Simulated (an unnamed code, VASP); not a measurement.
## KScSe2 in two plane-wave programs

One calculation is typed for both programs; each brings its own data sets and cutoff. How far apart do they land? The cell is invented: As first built, before any earlier steps moved the atoms: it takes the ScAgSe2 structure with some of its atoms replaced by other elements, volume scaled by an estimate. It may not be a known or stable phase. The cell comes out of the VASP series on this material, whose earlier steps may have relaxed, scaled or displaced it; both programs get it as it stands.

Calculated with the unnamed code; plane waves, with VASP 6.6.1 beside it; single point at PBE and band structure at PBE.

## 1. Set-up

The structure is trigonal, space group P-3m1 (No. 164). Conventional cell: a = 3.994 Å, b = 3.994 Å, c = 7.783 Å, α = 90.00°, β = 90.00°, γ = 120.00°. Se has 3 Sc at 2.75 Å and 3 K at 3.32 Å nearest. Sc has 6 Se at 2.75 Å nearest. K has 6 Se at 3.32 Å nearest. As first built, before any earlier steps moved the atoms: sites of the ScAgSe2 structure (space group 164) filled with other elements, volume scaled by an estimate. Farther neighbours and most contacts between anions are not listed.

## 2. The unnamed code: single point, PBE

The unnamed code runs on its default PAW (the set named soft_2) files.

With cell and atoms fixed, the geometry can't cause a difference; cores, projectors, grids and the points listed under the comparison can.

Input file input.yaml:

```yaml
crystal:
  lattice:
    - [3.9936107685, 0.0, 0.0]
    - [-1.9968053843, 3.4585680172, 0.0]
    - [0.0, 0.0, 7.7827775027]
  atoms:
    - { symbol: Se, position: [0.33333333, 0.66666667, 0.1935507779] }
    - { symbol: Se, position: [0.66666667, 0.33333333, 0.8064492221] }
    - { symbol: Sc, position: [0.0, 0.0, 0.0] }
    - { symbol: K, position: [0.0, 0.0, 0.5] }
hamiltonian:
  xc: pbe
  pseudopotentials: { kind: paw }
kpoints:
  mp_grid: { grid: [8, 8, 4] }
scf:
  occupations: { method: fermi_dirac, width: 0.05 }
  n_extra_bands: 5
output:
  forces: true
  stress: true
  eigenvalues: true
  write_density: true
  write_potential: true
  elf: true
  volumetric_format: npy
```

Started as:

```bash
dft run input.yaml --threads 2 --pin off --max-ram 4608MiB --backend cpu --events-out ev --progress --plain --runs-dir out
```

Numbers of over 12 decimals in the logs are rounded to 6 here.

The log of the run:

```text
scf.n_extra_bands = 5 over 26 filled bands (N_el = 52.0): the run solves 31 bands
Engine: dft, aarch64-unknown-linux-gnu
Pseudopotentials: kind: paw
Pseudopotential: Se, paw, valence charge 16, recommended cutoff 420 eV (normal), Se.paw
Pseudopotential: Sc, paw, valence charge 11, recommended cutoff 420 eV (normal), Sc.paw
Pseudopotential: K, paw, valence charge 9, recommended cutoff 420 eV (normal), K.paw
Functional definition: PBE
  parameter kappa = 0.804
  parameter beta = 0.066725
  exchange = pbe_x(kappa = kappa, mu = beta*pi^2/3)
  correlation = pbe_c(beta = beta)
Crystal: 4 atoms, lattice volume = 107.497 Å³
Basis set: ecut = 420 eV, 2127 PW (Γ), exchange–correlation on 54×54×108 points (8 copies of the dense FFT grid, shifted against one another)
Bands: 31, of which v1, the nominal top of the filled ones, is band 26 counted from 1 (25 counted from 0)
Symmetry: 12 space group operations
Space group: P-3m1 (ITA 164), of the structure as read, at distance tolerance 4.8e-5 Å
k-points: 35 of 256
Non-local potential: Se, projectors of the file, l = 0: 2, l = 1: 2, l = 2: 3, l = 3: 1
Non-local potential: Sc, projectors of the file, l = 0: 3, l = 1: 2, l = 2: 3, l = 3: 1
Non-local potential: K, projectors of the file, l = 0: 3, l = 1: 2, l = 2: 2
PAW form: soft (Blöchl's): semilocal exchange-correlation on the pseudo side does not see the compensation charge
PAW one-centre angular grid: Se, 590 points (default); XC on 64 Gauss nodes
PAW one-centre angular grid: Sc, 590 points (default); XC on 64 Gauss nodes
PAW one-centre angular grid: K, 110 points (default); XC on 64 Gauss nodes
Initial density: superposition of atomic densities (neutral atoms: chi_scale 0, normalization atom), corrected by the library's trained network
Initial wavefunctions: pseudopotential atomic-orbital guess
Functional: x = pbe(κ = 0.804, μ = 0.219515), c = pbe(β = 0.066725)
SCF iter   1: F=—  HF=-14618.160719 eV  |F-HF|=—  |Δ(HF+E_count)|=         —  Δρ=8.90e-4  dr2=8.50e-4  ethr=1.77e-3  ⟨swp⟩=6.2  Hψ=4405  notcnv=0
preconditioner: auto → Resta (q_TF=auto, 2.417 Å⁻¹)  ε∞=4.0  [insulator: Δε(μ)=1.403 eV  Ē_g=9.678 eV  σ=0.050 eV  W_gap=1.00  n_scr=22 (ndim 8)  ℏωp=16.8 eV  f_vac=0.087  D(μ)=0.00/eV (n_scr^D=0)  ε∞_Penn≈4.0]
SCF iter   2: F=—  HF=-14618.160515 eV  |F-HF|=—  |Δ(HF+E_count)|=   2.03e-4  Δρ=4.18e-4  dr2=1.45e-4  ethr=1.63e-6  ⟨swp⟩=2.0  Hψ=2197  notcnv=0
SCF iter   3: F=—  HF=-14618.160591 eV  |F-HF|=—  |Δ(HF+E_count)|=   7.60e-5  Δρ=2.14e-4  dr2=3.36e-5  ethr=2.78e-7  ⟨swp⟩=2.0  Hψ=1291  notcnv=0
SCF iter   4: F=—  HF=-14618.160641 eV  |F-HF|=—  |Δ(HF+E_count)|=   4.95e-5  Δρ=4.14e-5  dr2=2.78e-6  ethr=6.47e-8  ⟨swp⟩=2.0  Hψ=1364  notcnv=0
SCF iter   5: F=—  HF=-14618.160642 eV  |F-HF|=—  |Δ(HF+E_count)|=   1.29e-6  Δρ=1.26e-5  dr2=2.99e-7  ethr=5.36e-9  ⟨swp⟩=2.3  Hψ=1903  notcnv=0
SCF iter   6: F=-14618.160642 eV  HF=-14618.160642 eV  |F-HF|=1.58e-8  |Δ(HF+E_count)|=   3.64e-8  Δρ=7.37e-6  dr2=7.68e-8  ethr=1.92e-10  ⟨swp⟩=8.8  Hψ=8843  notcnv=0
SCF 1 converged in 6 iterations: F = -14618.160642 eV  dr2 = 7.68e-8
  greatest PAW one-centre occupation: 1.000 electrons in one spin orbital (limit 2), on the Se atom at site 1 (counted from 0), in its partial waves of l = 2
SCF converged after 6 iterations
Free energy (F): -14618.160642 eV
Harris-Foulkes:  -14618.160642 eV  (|F-HF|=1.58e-8)
Internal energy: -14618.160642 eV  (E = F + TS)
E sigma→0 (E₀):  -14618.160642 eV
Entropy (-TS):   -0.000000 eV (-0.000 meV/atom)
Fermi energy:    7.498356 eV
--- Per-component energies (eV) ---
  E_band       = -1051.671273
  E_kinetic    = 754.289328
  E_local      = -7057.293096  (includes V_loc(G=0)·N_el)
  E_nonlocal   = -1099.985280
  E_hartree    = 3274.528077
  E_xc         = -450.632211
  E_vxc        = -493.988365  (∫ρ·V_xc dr)
  E_paw        = -5558.047379  (= ΣΔE_a)
  E_vpaw       = 296.247048  (= ΣTr[D̂ρ^β])
  E_aug_tail   = -0.001216  (compensation charges beyond the density's cutoff)
  E_ewald      = -4481.018864
  E_smearing   = -0.000000  (= −TS)
  E_closure    = 0.000000  (closes the sum)
  Σ components = -14618.160642   (vs F -14618.160642, Δ=0.00e0)
--- Forces (eV/Å), atoms counted from 1 ---
  atom   1  Se     0.00000000     0.00000000    -0.01107764
  atom   2  Se    -0.00000000    -0.00000000     0.01107764
  atom   3  Sc     0.00000000     0.00000000     0.00000000
  atom   4  K      0.00000000     0.00000000     0.00000000
  max |Σ_I F_I| component: 2.31e-18 eV/Å
--- Stress (GPa, compression-positive) ---
       -0.082760       0.000000      -0.000000
        0.000000      -0.082760      -0.000000
       -0.000000      -0.000000      -0.074896
  P = ⅓ Tr σ = -0.0801 GPa (-0.801 kbar)
--- Band table (eV; the first three rows and the last of 35) ---
  k-point 0: bands = [... 22 lower, 5.1504, 6.1781, 6.8100, 6.8100, 8.6087, 8.7477, 8.7477, 9.8216, ... 1 higher]
  k-point 1: bands = [... 22 lower, 5.1669, 5.7106, 6.7644, 6.7644, 8.7557, 8.7557, 8.8741, 10.2264, ... 1 higher]
  k-point 2: bands = [... 22 lower, 5.1840, 5.2477, 6.7190, 6.7190, 8.7635, 8.7635, 9.0544, 10.7297, ... 1 higher]
  k-point 34: bands = [... 22 lower, 4.3541, 4.9278, 5.1572, 5.2213, 8.9609, 9.4212, 9.4832, 10.1822, ... 1 higher]
```

Elapsed: 4.5 s, on 2 threads of Arm Neoverse V2, shared host; peak memory 0.42 GiB; 8.2 s of CPU time.

The run ends at a pressure of -0.08 GPa, with forces up to 0.011 eV/Å.

## 3. VASP: single point, PBE

The same cell, functional, mesh and smearing now go to VASP, with its own data sets and cutoff.

Lines of VASP's logs that name or quote its potential files are left out.

Input file INCAR:

```
SYSTEM = KScSe2
PREC = Accurate
ENCUT = 400
EDIFF = 1E-06
NELM = 100
ISMEAR = -1
SIGMA = 0.05
LREAL = .FALSE.
ALGO = Normal
GGA = PE
NBANDS = 22
LORBIT = 11
LWAVE = .FALSE.
LCHARG = .TRUE.
ISIF = 2
LELF = .TRUE.
LVHAR = .TRUE.
```

Input file POSCAR:

```
KScSe2
1.0
    3.9936107685      0.0000000000      0.0000000000
   -1.9968053843      3.4585680172      0.0000000000
    0.0000000000      0.0000000000      7.7827775027
Se Sc K
2 1 1
Direct
    0.3333333300      0.6666666700      0.1935507779
    0.6666666700      0.3333333300      0.8064492221
    0.0000000000      0.0000000000      0.0000000000
    0.0000000000      0.0000000000      0.5000000000
```

Input file KPOINTS:

```
Automatic mesh
0
Gamma
8 8 4
0 0 0
```

Potentials, in the order of the species: Se, Sc_sv and K_sv (PBE family, release 64).

Started as:

```bash
mpirun -np 2 vasp_std
```

The log of the run:

```text
[banner, memory and clock lines left out]
running    2 mpi-ranks, on    1 nodes
 distrk:  each k-point on    2 cores,    1 groups
 distr:  one band on    1 cores,    2 groups

 POSCAR found type information on POSCAR SeScK
 POSCAR found :  3 types and       4 ions
 LDA part: xc-table for (Slater+PW92), standard interpolation
 POSCAR, INCAR and KPOINTS ok, starting setup
 FFT: planning ... GRIDC
 FFT: planning ... GRID_SOFT
 FFT: planning ... GRID
 WAVECAR not read
 entering main loop
       N       E                     dE             d eps       ncg     rms          rms(c)
DAV:   1     0.267411993142E+03    0.26741E+03   -0.11833E+04  1540   0.110E+03
DAV:   2     0.580483247354E+01   -0.26161E+03   -0.25163E+03  1660   0.376E+02
DAV:   3    -0.223418979122E+02   -0.28147E+02   -0.27195E+02  2850   0.103E+02
DAV:   4    -0.232459788534E+02   -0.90408E+00   -0.90112E+00  2096   0.153E+01
DAV:   5    -0.233051926606E+02   -0.59214E-01   -0.59191E-01  2582   0.350E+00    0.874E+00
DAV:   6    -0.207323944845E+02    0.25728E+01   -0.65465E+00  2234   0.229E+01    0.388E+00
DAV:   7    -0.207003798625E+02    0.32015E-01   -0.64605E-01  1866   0.438E+00    0.254E+00
DAV:   8    -0.206858373972E+02    0.14542E-01   -0.16504E-01  2000   0.227E+00    0.456E-01
DAV:   9    -0.206875481661E+02   -0.17108E-02   -0.41171E-02  2544   0.157E+00    0.267E-01
DAV:  10    -0.206877189675E+02   -0.17080E-03   -0.44202E-03  2176   0.767E-01    0.116E-01
DAV:  11    -0.206880067392E+02   -0.28777E-03   -0.11329E-03  2194   0.402E-01    0.649E-02
DAV:  12    -0.206880318134E+02   -0.25074E-04   -0.18884E-04  2460   0.161E-01    0.269E-02
DAV:  13    -0.206880945726E+02   -0.62759E-04   -0.97476E-05  1612   0.535E-02    0.976E-03
DAV:  14    -0.206880959961E+02   -0.14235E-05   -0.97645E-06  2262   0.305E-02    0.404E-03
DAV:  15    -0.206880966493E+02   -0.65319E-06   -0.17945E-06  1408   0.109E-02
   1 F= -.20688097E+02 E0= -.20688097E+02  d E =-.577229E-07
```

OUTCAR, selected parts (step 3):

```text
ion  position               nearest neighbor table
   1  0.333  0.667  0.194-   3 2.75   3 2.75   3 2.75
   2  0.667  0.333  0.806-   3 2.75   3 2.75   3 2.75
   3  0.000  0.000  0.000-   1 2.75   2 2.75   2 2.75   1 2.75   2 2.75   1 2.75
   4  0.000  0.000  0.500-

  LATTYP: Found a hexagonal cell.
 ALAT       =     3.9936107685
 C/A-ratio  =     1.9488072208

 Subroutine GETGRP returns: Found 12 space group operations
 (whereof 12 operations were pure point group operations)

The static configuration has the point symmetry D_3d.

 Found     35 irreducible k-points:

   k-points           NKPTS =     35   k-points in BZ     NKDIM =     35   number of bands    NBANDS=     22

   dimension x,y,z NGX =    28 NGY =   28 NGZ =   54
   dimension x,y,z NGXF=    56 NGYF=   56 NGZF=  108

   ENCUT  =  400.0 eV  29.40 Ry    5.42 a.u.   6.51  6.51 12.69*2*pi/ulx,y,z

   NELECT =      32.0000    total number of electrons

 k-points in reciprocal lattice and weights: Automatic mesh
   0.00000000  0.00000000  0.00000000       0.004
   0.12500000  0.00000000  0.00000000       0.023
   0.25000000  0.00000000  0.00000000       0.023
   0.37500000 -0.00000000  0.00000000       0.023
   0.50000000  0.00000000  0.00000000       0.012
   0.12500000  0.12500000  0.00000000       0.023
   0.25000000  0.12500000  0.00000000       0.047
   0.37500000  0.12500000  0.00000000       0.047
   0.25000000  0.25000000  0.00000000       0.023
[...]
0.25000000  0.25000000  0.50000000       0.023
   0.37500000  0.25000000  0.50000000       0.023

 average (electrostatic) potential at core
       1 -54.9193       2 -54.9193       3 -49.1303       4 -35.1460

 E-fermi :   2.8035

 k-point     1 :       0.0000    0.0000    0.0000
  band No.  band energies     occupation
    ...
     12       0.4543      2.00000
     13       0.4543      2.00000
     14       1.4869      2.00000
     15       2.1203      2.00000
     16       2.1203      2.00000
     17       3.9093      0.00000
     18       4.0476      0.00000
     19       4.0476      0.00000
     20       5.1259      0.00000
     21       5.9079      0.00000
    ...

 k-point     2 :       0.1250    0.0000    0.0000
  band No.  band energies     occupation
    ...
     12       0.1180      2.00000
     13       0.4763      2.00000
     14       1.2824      2.00000
     15       1.5886      2.00000
     16       1.8539      2.00000
     17       3.9421      0.00000
     18       4.1793      0.00000
     19       4.2980      0.00000
     20       5.4663      0.00000
     21       5.7837      0.00000
    ...

 k-point     3 :       0.2500    0.0000    0.0000
  band No.  band energies     occupation
    ...
     12      -0.4321      2.00000
     13       0.1085      2.00000
     14       0.5190      2.00000
     15       1.3845      2.00000
     16       1.4030      2.00000
     17       3.8054      0.00000
     18       4.5426      0.00000
     19       4.6421      0.00000
     20       5.4405      0.00000
     21       5.8624      0.00000
    ...

  Total        0.0107779      0.0107779      0.0284134     -0.0000000     -0.0000000     -0.0000000
  in kB        0.1606376      0.1606376      0.4234835     -0.0000000     -0.0000000     -0.0000000
  external PRESSURE =       0.2482529 kB  Pullay stress =       0.0000000 kB

  energy-cutoff  :      400.00
  volume of cell :      107.50
      direct lattice vectors                 reciprocal lattice vectors
     3.993610768  0.000000000  0.000000000     0.250399966  0.144568503  0.000000000
    -1.996805384  3.458568017  0.000000000     0.000000000  0.289137006  0.000000000
     0.000000000  0.000000000  7.782777503     0.000000000  0.000000000  0.128488833

 POSITION                                       TOTAL-FORCE (eV/Angst)
 -----------------------------------------------------------------------------------
     -0.00000      2.30571      1.50636         0.000000      0.000000      0.003017
      1.99681      1.15286      6.27641        -0.000000      0.000000     -0.003017
      0.00000      0.00000      0.00000         0.000000      0.000000      0.000000
      0.00000      0.00000      3.89139         0.000000      0.000000      0.000000
 -----------------------------------------------------------------------------------
    total drift:                                0.000000      0.000000      0.000000

  FREE ENERGIE OF THE ION-ELECTRON SYSTEM (eV)
  ---------------------------------------------------
  free  energy   TOTEN  =       -20.6880966493 eV

  energy  without entropy=      -20.6880965916  energy(sigma->0) =      -20.68809662

 total charge
# of ion       s       p       d       tot
------------------------------------------
    1        1.438   2.456   0.011   3.905
    2        1.438   2.456   0.011   3.905
    3        2.182   6.141   0.928   9.251
    4        1.962   5.579   0.035   7.576
--------------------------------------------------
tot          7.021  16.631   0.984  24.636

[... 3 further parts left out ...]
```

The gap is read on the k-mesh alone, so it is an upper bound where the band edges lie off the mesh.

## 4. Comparison

Known differences besides the PAW data sets themselves: the data sets hold 52 valence electrons in the unnamed code (default PAW (the set named soft_2) files) and 32 in VASP; the cutoff is 420 eV in the unnamed code and 400 eV in VASP; VASP leaves aspherical gradient terms in its spheres out (LASPH is not set), the unnamed code keeps them. Total energies have different zeros and are not compared.

The two programs side by side:

```tsv
quantity	unnamed code	VASP	difference
pressure (GPa)	-0.08	0.02	-0.10
gap on the k mesh (eV)	1.417	1.407	+0.010
```

At this near-relaxed geometry the largest component of a force difference is 14 meV/Å.

## 5. VASP: band structure, PBE

Levels along a path test the potential and the projectors away from the mesh points.

Input file INCAR:

```
SYSTEM = KScSe2
PREC = Accurate
ENCUT = 400
EDIFF = 1E-06
NELM = 100
ISMEAR = -1
SIGMA = 0.05
LREAL = .FALSE.
ALGO = Normal
GGA = PE
NBANDS = 30
LORBIT = 11
LWAVE = .FALSE.
LCHARG = .FALSE.
KPAR = 2
```

POSCAR is that of step 3.

KPOINTS is that of step 3.

Input file KPOINTS_OPT:

```
Line mode
16
Line-mode
Reciprocal
  0.00000000   0.00000000   0.00000000 GAMMA
  0.50000000   0.00000000   0.00000000 M

  0.50000000   0.00000000   0.00000000 M
  0.33333333   0.33333333   0.00000000 K

  0.33333333   0.33333333   0.00000000 K
  0.00000000   0.00000000   0.00000000 GAMMA

  0.00000000   0.00000000   0.00000000 GAMMA
  0.00000000   0.00000000   0.50000000 A

  0.00000000   0.00000000   0.50000000 A
  0.50000000   0.00000000   0.50000000 L

  0.50000000   0.00000000   0.50000000 L
  0.33333333   0.33333333   0.50000000 H

  0.33333333   0.33333333   0.50000000 H
  0.00000000   0.00000000   0.50000000 A

  0.50000000   0.00000000   0.50000000 L
  0.50000000   0.00000000   0.00000000 M

  0.33333333   0.33333333   0.00000000 K
  0.33333333   0.33333333   0.50000000 H
```

Started as:

```bash
mpirun -np 2 vasp_std
```

The log of the run:

```text
[banner, memory and clock lines left out]
running    2 mpi-ranks, on    1 nodes
[...]
LDA part: xc-table for (Slater+PW92), standard interpolation
 POSCAR, INCAR and KPOINTS ok, starting setup
[...]
entering main loop
       N       E                     dE             d eps       ncg     rms          rms(c)
DAV:   1     0.243493347804E+03    0.24349E+03   -0.11190E+04  2116   0.802E+02
DAV:   2    -0.233952856040E+01   -0.24583E+03   -0.22906E+03  2128   0.280E+02
DAV:   3    -0.223959804285E+02   -0.20056E+02   -0.19617E+02  3424   0.730E+01
DAV:   4    -0.232555631627E+02   -0.85958E+00   -0.85354E+00  3152   0.133E+01
[...]
DAV:  13    -0.206881036284E+02   -0.64574E-04   -0.99349E-05  2334   0.547E-02    0.183E-02
DAV:  14    -0.206880958861E+02    0.77423E-05   -0.10748E-05  3092   0.396E-02    0.356E-03
DAV:  15    -0.206880966161E+02   -0.73000E-06   -0.19344E-06  2108   0.578E-03
   1 F= -.20688097E+02 E0= -.20688097E+02  d E =-.577183E-07
 Start KPOINTS_OPT (optional k-point list driver)
k-point batch [1-35\144]
       N       E                     dE             ncg
DAV:   1    -0.533154247319E+04   -0.28959E+05     2116
DAV:   2    -0.137606289471E+05   -0.84291E+04     2100
DAV:   3    -0.144005128862E+05   -0.63988E+03     3360
DAV:   4    -0.144299318760E+05   -0.29419E+02     2968
DAV:   5    -0.144315822256E+05   -0.16503E+01     3260
DAV:   6    -0.144316115520E+05   -0.29326E-01     3100
DAV:   7    -0.144316130246E+05   -0.14726E-02     3076
DAV:   8    -0.144316130354E+05   -0.10852E-04     2770
DAV:   9    -0.144316130357E+05   -0.25112E-06     1730
[...]
k-point batch [141-144\144]
       N       E                     dE             ncg
DAV:   1     0.251782275223E+05   -0.43278E+04      248
DAV:   2     0.242515390371E+05   -0.92669E+03      246
DAV:   3     0.241791631393E+05   -0.72376E+02      394
DAV:   4     0.241763122401E+05   -0.28509E+01      368
DAV:   5     0.241761600315E+05   -0.15221E+00      328
DAV:   6     0.241761552782E+05   -0.47533E-02      378
DAV:   7     0.241761551625E+05   -0.11568E-03      334
DAV:   8     0.241761551618E+05   -0.67769E-06      314
```

(Continued in part 2 of 2.)

[Lines on the potential files, build, host, timing and source positions are cut from VASP's logs without a mark.]

[Logs are printed without paths, hosts, clocks, repeated set-up lines and the standing remarks that a program may print on its own settings, such as how far it seeks lower states.]

[Hosts, paths, dates, database ids (printed as entryN), source tags and the programs' standing remarks are cut or masked in the printed files.]
